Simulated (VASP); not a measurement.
# Si15C15O (a cell with a defect) in VASP: a series of runs, part 2 of 2

VASP 6.6.1.

### Step 3. Electric field gradients, HSE06, collinear spin

POSCAR reads:

```
Si15C15O
1.0
   -4.3797049987      4.3797049987     -4.3797049987
    4.3797049987      4.3797049987      4.3797049987
    4.3797049987     -4.3797049987     -4.3797049987
Si O C
15 1 15
Direct
   -0.0024084528     -0.0029160850      0.7425031237
    0.0006317471      0.2500034298      0.4978932990
    0.0006343890      0.4985273938      0.2493832502
   -0.0024307506      0.7432058099     -0.0035450070
    0.2507299314     -0.0005676758      0.4991492635
    0.2507305789      0.4997848029     -0.0011812960
    0.2505904030      0.7493984794      0.7487827352
    0.4981459883     -0.0014579287      0.2497202301
    0.4981505501      0.2503445762     -0.0020728448
    0.5019625874      0.5014230972      0.7502532654
    0.5019603744      0.7508790048      0.5008133543
    0.7431182137     -0.0037220710     -0.0043298045
    0.7495172463      0.2500221199      0.7483035241
    0.7522787508      0.5028201650      0.5022110436
    0.7495193466      0.7489212550      0.2493956836
   -0.0370484479     -0.0375002569     -0.0380380096
   -0.0006832769      0.2475597523      0.7529612309
    0.0027910291      0.5008434252      0.5002218311
   -0.0006895982      0.7535741494      0.2469343471
    0.2478142054     -0.0018608447      0.7531077966
    0.2524961636      0.2505846894      0.5285446846
    0.2525075544      0.5291772524      0.2499741808
    0.2477975971      0.7537287276     -0.0024864504
    0.5016238203      0.0020059759      0.5007839125
    0.5297640498      0.2516186013      0.2509990653
    0.5016233451      0.5014029691      0.0013876849
    0.5012089540      0.7501699818      0.7495535501
    0.7541911156     -0.0011230701      0.2468970943
    0.7542060238      0.2475085606     -0.0017407249
    0.7511727834      0.5012468661      0.7501619480
    0.7511770825      0.7507829973      0.5006432285
```

INCAR.step1 reads:

```
PREC     = Accurate       # precision mode
ENCUT    = 520            # plane-wave cutoff, eV
ISMEAR   = -1             # smearing method
SIGMA    = 0.01           # smearing width, eV
LREAL    = F              # projectors in reciprocal space
LASPH    = T              # aspherical terms in the spheres
NELM     = 200            # most SCF steps
ALGO     = Normal         # electronic algorithm
ISIF     = 2              # what is computed and relaxed
LWAVE    = T              # write WAVECAR
LCHARG   = F              # write CHGCAR
ISPIN    = 2              # spin polarisation
MAGMOM   = 0 0 0 0 0 0 0 0 0 0 0 0 0 0 0 0.01 0.03 -0.03 0.03 0.03 0.43 0.43 0.03 0.03 -0.38 0.03 0 -0.02 -0.02 0 0 # initial moments
LORBIT   = 11             # projections on sites
NUPDOWN  = 1.0            # fixed moment
GGA      = PE             # functional
EDIFF    = 1E-5           # SCF threshold, eV
NELECT   = 125.0        
NBANDS   = 88             # bands
GGA_COMPAT= F
```

INCAR.step2 reads:

```
PREC     = Accurate       # precision mode
ENCUT    = 520            # plane-wave cutoff, eV
EDIFF    = 1E-8           # SCF threshold, eV
ISMEAR   = -1             # smearing method
SIGMA    = 0.01           # smearing width, eV
LREAL    = F              # projectors in reciprocal space
LASPH    = T              # aspherical terms in the spheres
NELM     = 200            # most SCF steps
ALGO     = Normal         # electronic algorithm
ISIF     = 2              # what is computed and relaxed
LWAVE    = F              # write WAVECAR
LCHARG   = F              # write CHGCAR
ISPIN    = 2              # spin polarisation
MAGMOM   = 0 0 0 0 0 0 0 0 0 0 0 0 0 0 0 0.01 0.03 -0.03 0.03 0.03 0.43 0.43 0.03 0.03 -0.38 0.03 0 -0.02 -0.02 0 0 # initial moments
LORBIT   = 11             # projections on sites
NUPDOWN  = 1.0            # fixed moment
GGA      = PE             # functional
LHFCALC  = T              # exact exchange
HFSCREEN = 0.2079         # screening, 1/A
PRECFOCK = Fast         
LEFG     = T            
ISTART   = 1            
NELECT   = 125.0        
NBANDS   = 88             # bands
GGA_COMPAT= F
```

KPOINTS reads:

```
Automatic mesh
0
Gamma
  1 1 1
  0.25 0.25 0.25
```

Potentials or basis: VASP PAW PBE potentials, release 64 (Si, O, C).

Command:

```console
$ cat potpaw_PBE.64/Si/POTCAR potpaw_PBE.64/O/POTCAR potpaw_PBE.64/C/POTCAR > POTCAR
$ cp INCAR.step1 INCAR
$ mpirun -np 1 vasp_std > vasp.out
$ cp INCAR.step2 INCAR
$ mpirun -np 1 vasp_std > vasp.out
```

OUTCAR:

```text
PREC = Accurate
   ENCUT = 520
   EDIFF = 1E-8
   ISMEAR = -1
   LREAL = F
   LASPH = T
   NELM = 200
   ISIF = 2
   ISPIN = 2
   LORBIT = 11
   NUPDOWN = 1.0
   GGA = PE
   LHFCALC = T
   HFSCREEN = 0.2079
   PRECFOCK = Fast
   ISTART = 1
   NELECT = 125.0

 ion  position               nearest neighbor table
   1  0.998  0.997  0.743-  16 1.86  31 1.86  20 1.87  17 1.87  15 3.05  14 3.06  11 3.07   5 3.08
                             2 3.08   9 3.10   7 3.10  13 3.10   6 3.11  12 3.14   4 3.15
   2  0.001  0.250  0.498-  21 1.84  18 1.89  28 1.89  17 1.94   3 3.08   1 3.08   7 3.09   5 3.10
                             6 3.10  15 3.10  14 3.10  10 3.11  13 3.11  12 3.11   8 3.11
   3  0.001  0.499  0.249-  22 1.84  18 1.89  29 1.89  19 1.94   2 3.08   4 3.08   7 3.09   6 3.10
[... 587 lines left out ...]
 eta: asymmetry parameters     (V_yy - V_xx)/ V_zz
 Q  : nuclear electric quadrupole moment in mb (millibarn)
----------------------------------------------------------------------
 ion       Cq(MHz)       eta       Q (mb)
----------------------------------------------------------------------
   1       0.217       0.025       1.000
   2       0.050       0.854       1.000
   3       0.050       0.856       1.000
   4       0.216       0.025       1.000
   5      -0.048       0.954       1.000
   6      -0.048       0.951       1.000
[... 23 lines left out ...]
  30       0.003       0.055       1.000
  31       0.003       0.061       1.000
----------------------------------------------------------------------

 total charge

# of ion       s       p       d       tot
------------------------------------------
    1        0.710   0.917   0.000   1.628
    2        0.709   0.973   0.000   1.683
    3        0.709   0.973   0.000   1.683
    4        0.710   0.918   0.000   1.628
    5        0.709   0.977   0.000   1.686
    6        0.709   0.977   0.000   1.686
[... 23 lines left out ...]
   30        0.833   1.716   0.000   2.549
   31        0.833   1.716   0.000   2.549
--------------------------------------------------
tot         24.796  43.244   0.000  68.040

 magnetization (x)

# of ion       s       p       d       tot
------------------------------------------
    1       -0.000   0.000   0.000   0.000
    2       -0.003  -0.008   0.000  -0.011
    3       -0.003  -0.008   0.000  -0.011
    4       -0.000   0.000   0.000   0.000
    5       -0.004  -0.008   0.000  -0.012
    6       -0.004  -0.008   0.000  -0.012
[... 23 lines left out ...]
   30        0.000   0.003   0.000   0.003
   31        0.000   0.003   0.000   0.003
--------------------------------------------------
tot          0.031   0.459   0.000   0.491
```

OUTCAR.step1:

```text
PREC = Accurate
   ENCUT = 520
   ISMEAR = -1
   LREAL = F
   LASPH = T
   NELM = 200
   ISIF = 2
   ISPIN = 2
[... 546 lines left out ...]
   30        0.831   1.715   0.000   2.546
   31        0.831   1.715   0.000   2.546
--------------------------------------------------
tot         24.618  42.991   0.000  67.609

 magnetization (x)

# of ion       s       p       d       tot
------------------------------------------
    1       -0.000   0.001   0.000   0.001
    2       -0.002  -0.006   0.000  -0.008
    3       -0.002  -0.006   0.000  -0.008
    4       -0.000   0.001   0.000   0.001
    5       -0.002  -0.005   0.000  -0.007
    6       -0.002  -0.005   0.000  -0.007
[... 23 lines left out ...]
   30        0.000   0.003   0.000   0.003
   31        0.000   0.003   0.000   0.003
--------------------------------------------------
tot          0.033   0.469   0.000   0.502
```

OSZICAR.step1:

```text
N       E                     dE             d eps       ncg     rms          rms(c)
DAV:   1     0.361032998470E+03    0.36103E+03   -0.56219E+04   352   0.127E+03
DAV:   2    -0.221349582086E+03   -0.58238E+03   -0.54764E+03   432   0.231E+02
DAV:   3    -0.261342884977E+03   -0.39993E+02   -0.39537E+02   432   0.570E+01
DAV:   4    -0.262295277234E+03   -0.95239E+00   -0.95044E+00   440   0.944E+00
DAV:   5    -0.262324214373E+03   -0.28937E-01   -0.28911E-01   440   0.162E+00    0.339E+01
DAV:   6    -0.236770472410E+03    0.25554E+02   -0.83071E+01   416   0.216E+01    0.154E+01
DAV:   7    -0.235862584829E+03    0.90789E+00   -0.10103E+01   456   0.873E+00    0.695E+00
DAV:   8    -0.235748422294E+03    0.11416E+00   -0.12872E+00   424   0.335E+00    0.357E+00
DAV:   9    -0.235744532563E+03    0.38897E-02   -0.30472E-01   400   0.172E+00    0.926E-01
DAV:  10    -0.235740836792E+03    0.36958E-02   -0.40503E-02   464   0.766E-01    0.459E-01
DAV:  11    -0.235742770177E+03   -0.19334E-02   -0.19322E-02   408   0.424E-01    0.309E-01
DAV:  12    -0.235743198855E+03   -0.42868E-03   -0.15895E-03   400   0.149E-01    0.169E-01
DAV:  13    -0.235743428264E+03   -0.22941E-03   -0.13141E-03   440   0.122E-01    0.700E-02
DAV:  14    -0.235743465075E+03   -0.36810E-04   -0.19850E-04   416   0.512E-02    0.331E-02
DAV:  15    -0.235743471557E+03   -0.64826E-05   -0.10865E-04   432   0.338E-02    0.139E-02
DAV:  16    -0.235743472617E+03   -0.10598E-05   -0.14509E-05   264   0.122E-02
   1 F= -.23574347E+03 E0= -.23574347E+03  d E =-.344091E-13  mag=     1.0000
```

It took 23 min on 1 thread of Oxide Virtual Turin-like, shared host; peak memory 0.7 GiB.

Results:

```yaml
Free_energy: -273.3097 eV
Largest_force: 0.218 eV/Å
Net_moment: 1.00 μB per cell
Site_moments: Si +0.00, -0.01, +0.01, -0.00 (each value once); O +0.01; C +0.03, -0.02, +0.37, -0.32, -0.00, +0.00 (each value once) μB
Largest_electric_field_gradient_by_atom: Si +89.8, +20.7, +20.6, +89.4, -19.7, -7.4, +21.7, -16.8, -8.2, -14.7 (each value once); O -113.8; C +7.1, -2.7, +6.9, +43.9, -2.5, +53.7, +1.3, +7.9 (each value once) V/Å²
Valence_electrons_inside_the_program's_atomic_spheres: Si 1.63, 1.68, 1.69, 1.70 (each value once); O 5.12; C 2.52, 2.53, 2.47, 2.45, 2.55 (each value once)
```

Forces in eV/Å, atoms in the order of the input:
```
Si   0.034 -0.084 -0.012
Si   0.127 -0.144  0.057
Si   0.126 -0.058  0.143
Si   0.029  0.007  0.077
Si  -0.080 -0.131 -0.109
Si  -0.079  0.109  0.131
Si  -0.009 -0.022  0.022
Si  -0.119  0.110 -0.098
Si  -0.119  0.099 -0.111
Si   0.131  0.080 -0.154
Si   0.131  0.155 -0.081
Si  -0.021  0.030 -0.030
Si   0.002 -0.011 -0.090
Si  -0.063  0.117 -0.116
Si   0.003  0.089  0.011
O   -0.117 -0.103  0.112
C   -0.027  0.036  0.009
C    0.043 -0.008  0.008
C   -0.026 -0.008 -0.036
C    0.007  0.028  0.048
C    0.087 -0.101 -0.047
C    0.087  0.046  0.102
C    0.008 -0.048 -0.028
C   -0.025 -0.055  0.016
C   -0.042  0.017 -0.017
C   -0.025 -0.016  0.056
C   -0.046 -0.009  0.009
C   -0.011 -0.055  0.023
C   -0.010 -0.023  0.056
C    0.004 -0.006  0.040
C    0.003 -0.039  0.008
```

Electric field gradients, principal values (V/Å²):
```csv
atom,least,middle,greatest (by size)
1 Si,-43.798,-46.017,89.816
2 Si,-1.504,-19.169,20.673
3 Si,-1.483,-19.143,20.626
4 Si,-43.607,-45.836,89.443
5 Si,0.451,19.292,-19.743
6 Si,0.479,19.258,-19.737
7 Si,3.306,4.140,-7.445
8 Si,-4.197,-17.529,21.726
9 Si,-4.198,-17.547,21.744
10 Si,6.165,10.590,-16.756
11 Si,6.185,10.581,-16.766
12 Si,-42.685,-46.704,89.389
13 Si,1.102,7.072,-8.174
14 Si,3.541,11.111,-14.652
15 Si,1.152,7.042,-8.193
16 O,56.183,57.627,-113.809
17 C,-2.201,-4.883,7.084
18 C,0.923,1.825,-2.749
19 C,-2.204,-4.869,7.073
20 C,-1.956,-4.966,6.923
21 C,-21.286,-22.640,43.926
22 C,-21.285,-22.645,43.929
23 C,-1.959,-4.963,6.922
24 C,0.578,1.918,-2.495
25 C,-26.535,-27.154,53.689
26 C,0.579,1.919,-2.497
27 C,-0.329,-1.016,1.346
28 C,-2.533,-5.397,7.930
29 C,-2.535,-5.406,7.941
30 C,-0.617,-0.689,1.306
31 C,-0.617,-0.697,1.314
```

Caveat: the k points lie up to 1.01 Å⁻¹ apart, too coarse for converged energies, forces and pressures; the cell carries a net charge on a neutralising background, which shifts energy and pressure; without QUAD_EFG the Cq values of the log hold for a quadrupole moment of 1 mb, not for the nuclei; the PAW data sets were made with another functional, which shifts forces and pressure a little; the total moment is fixed, so each spin has its own Fermi level and the state may be an excited one.
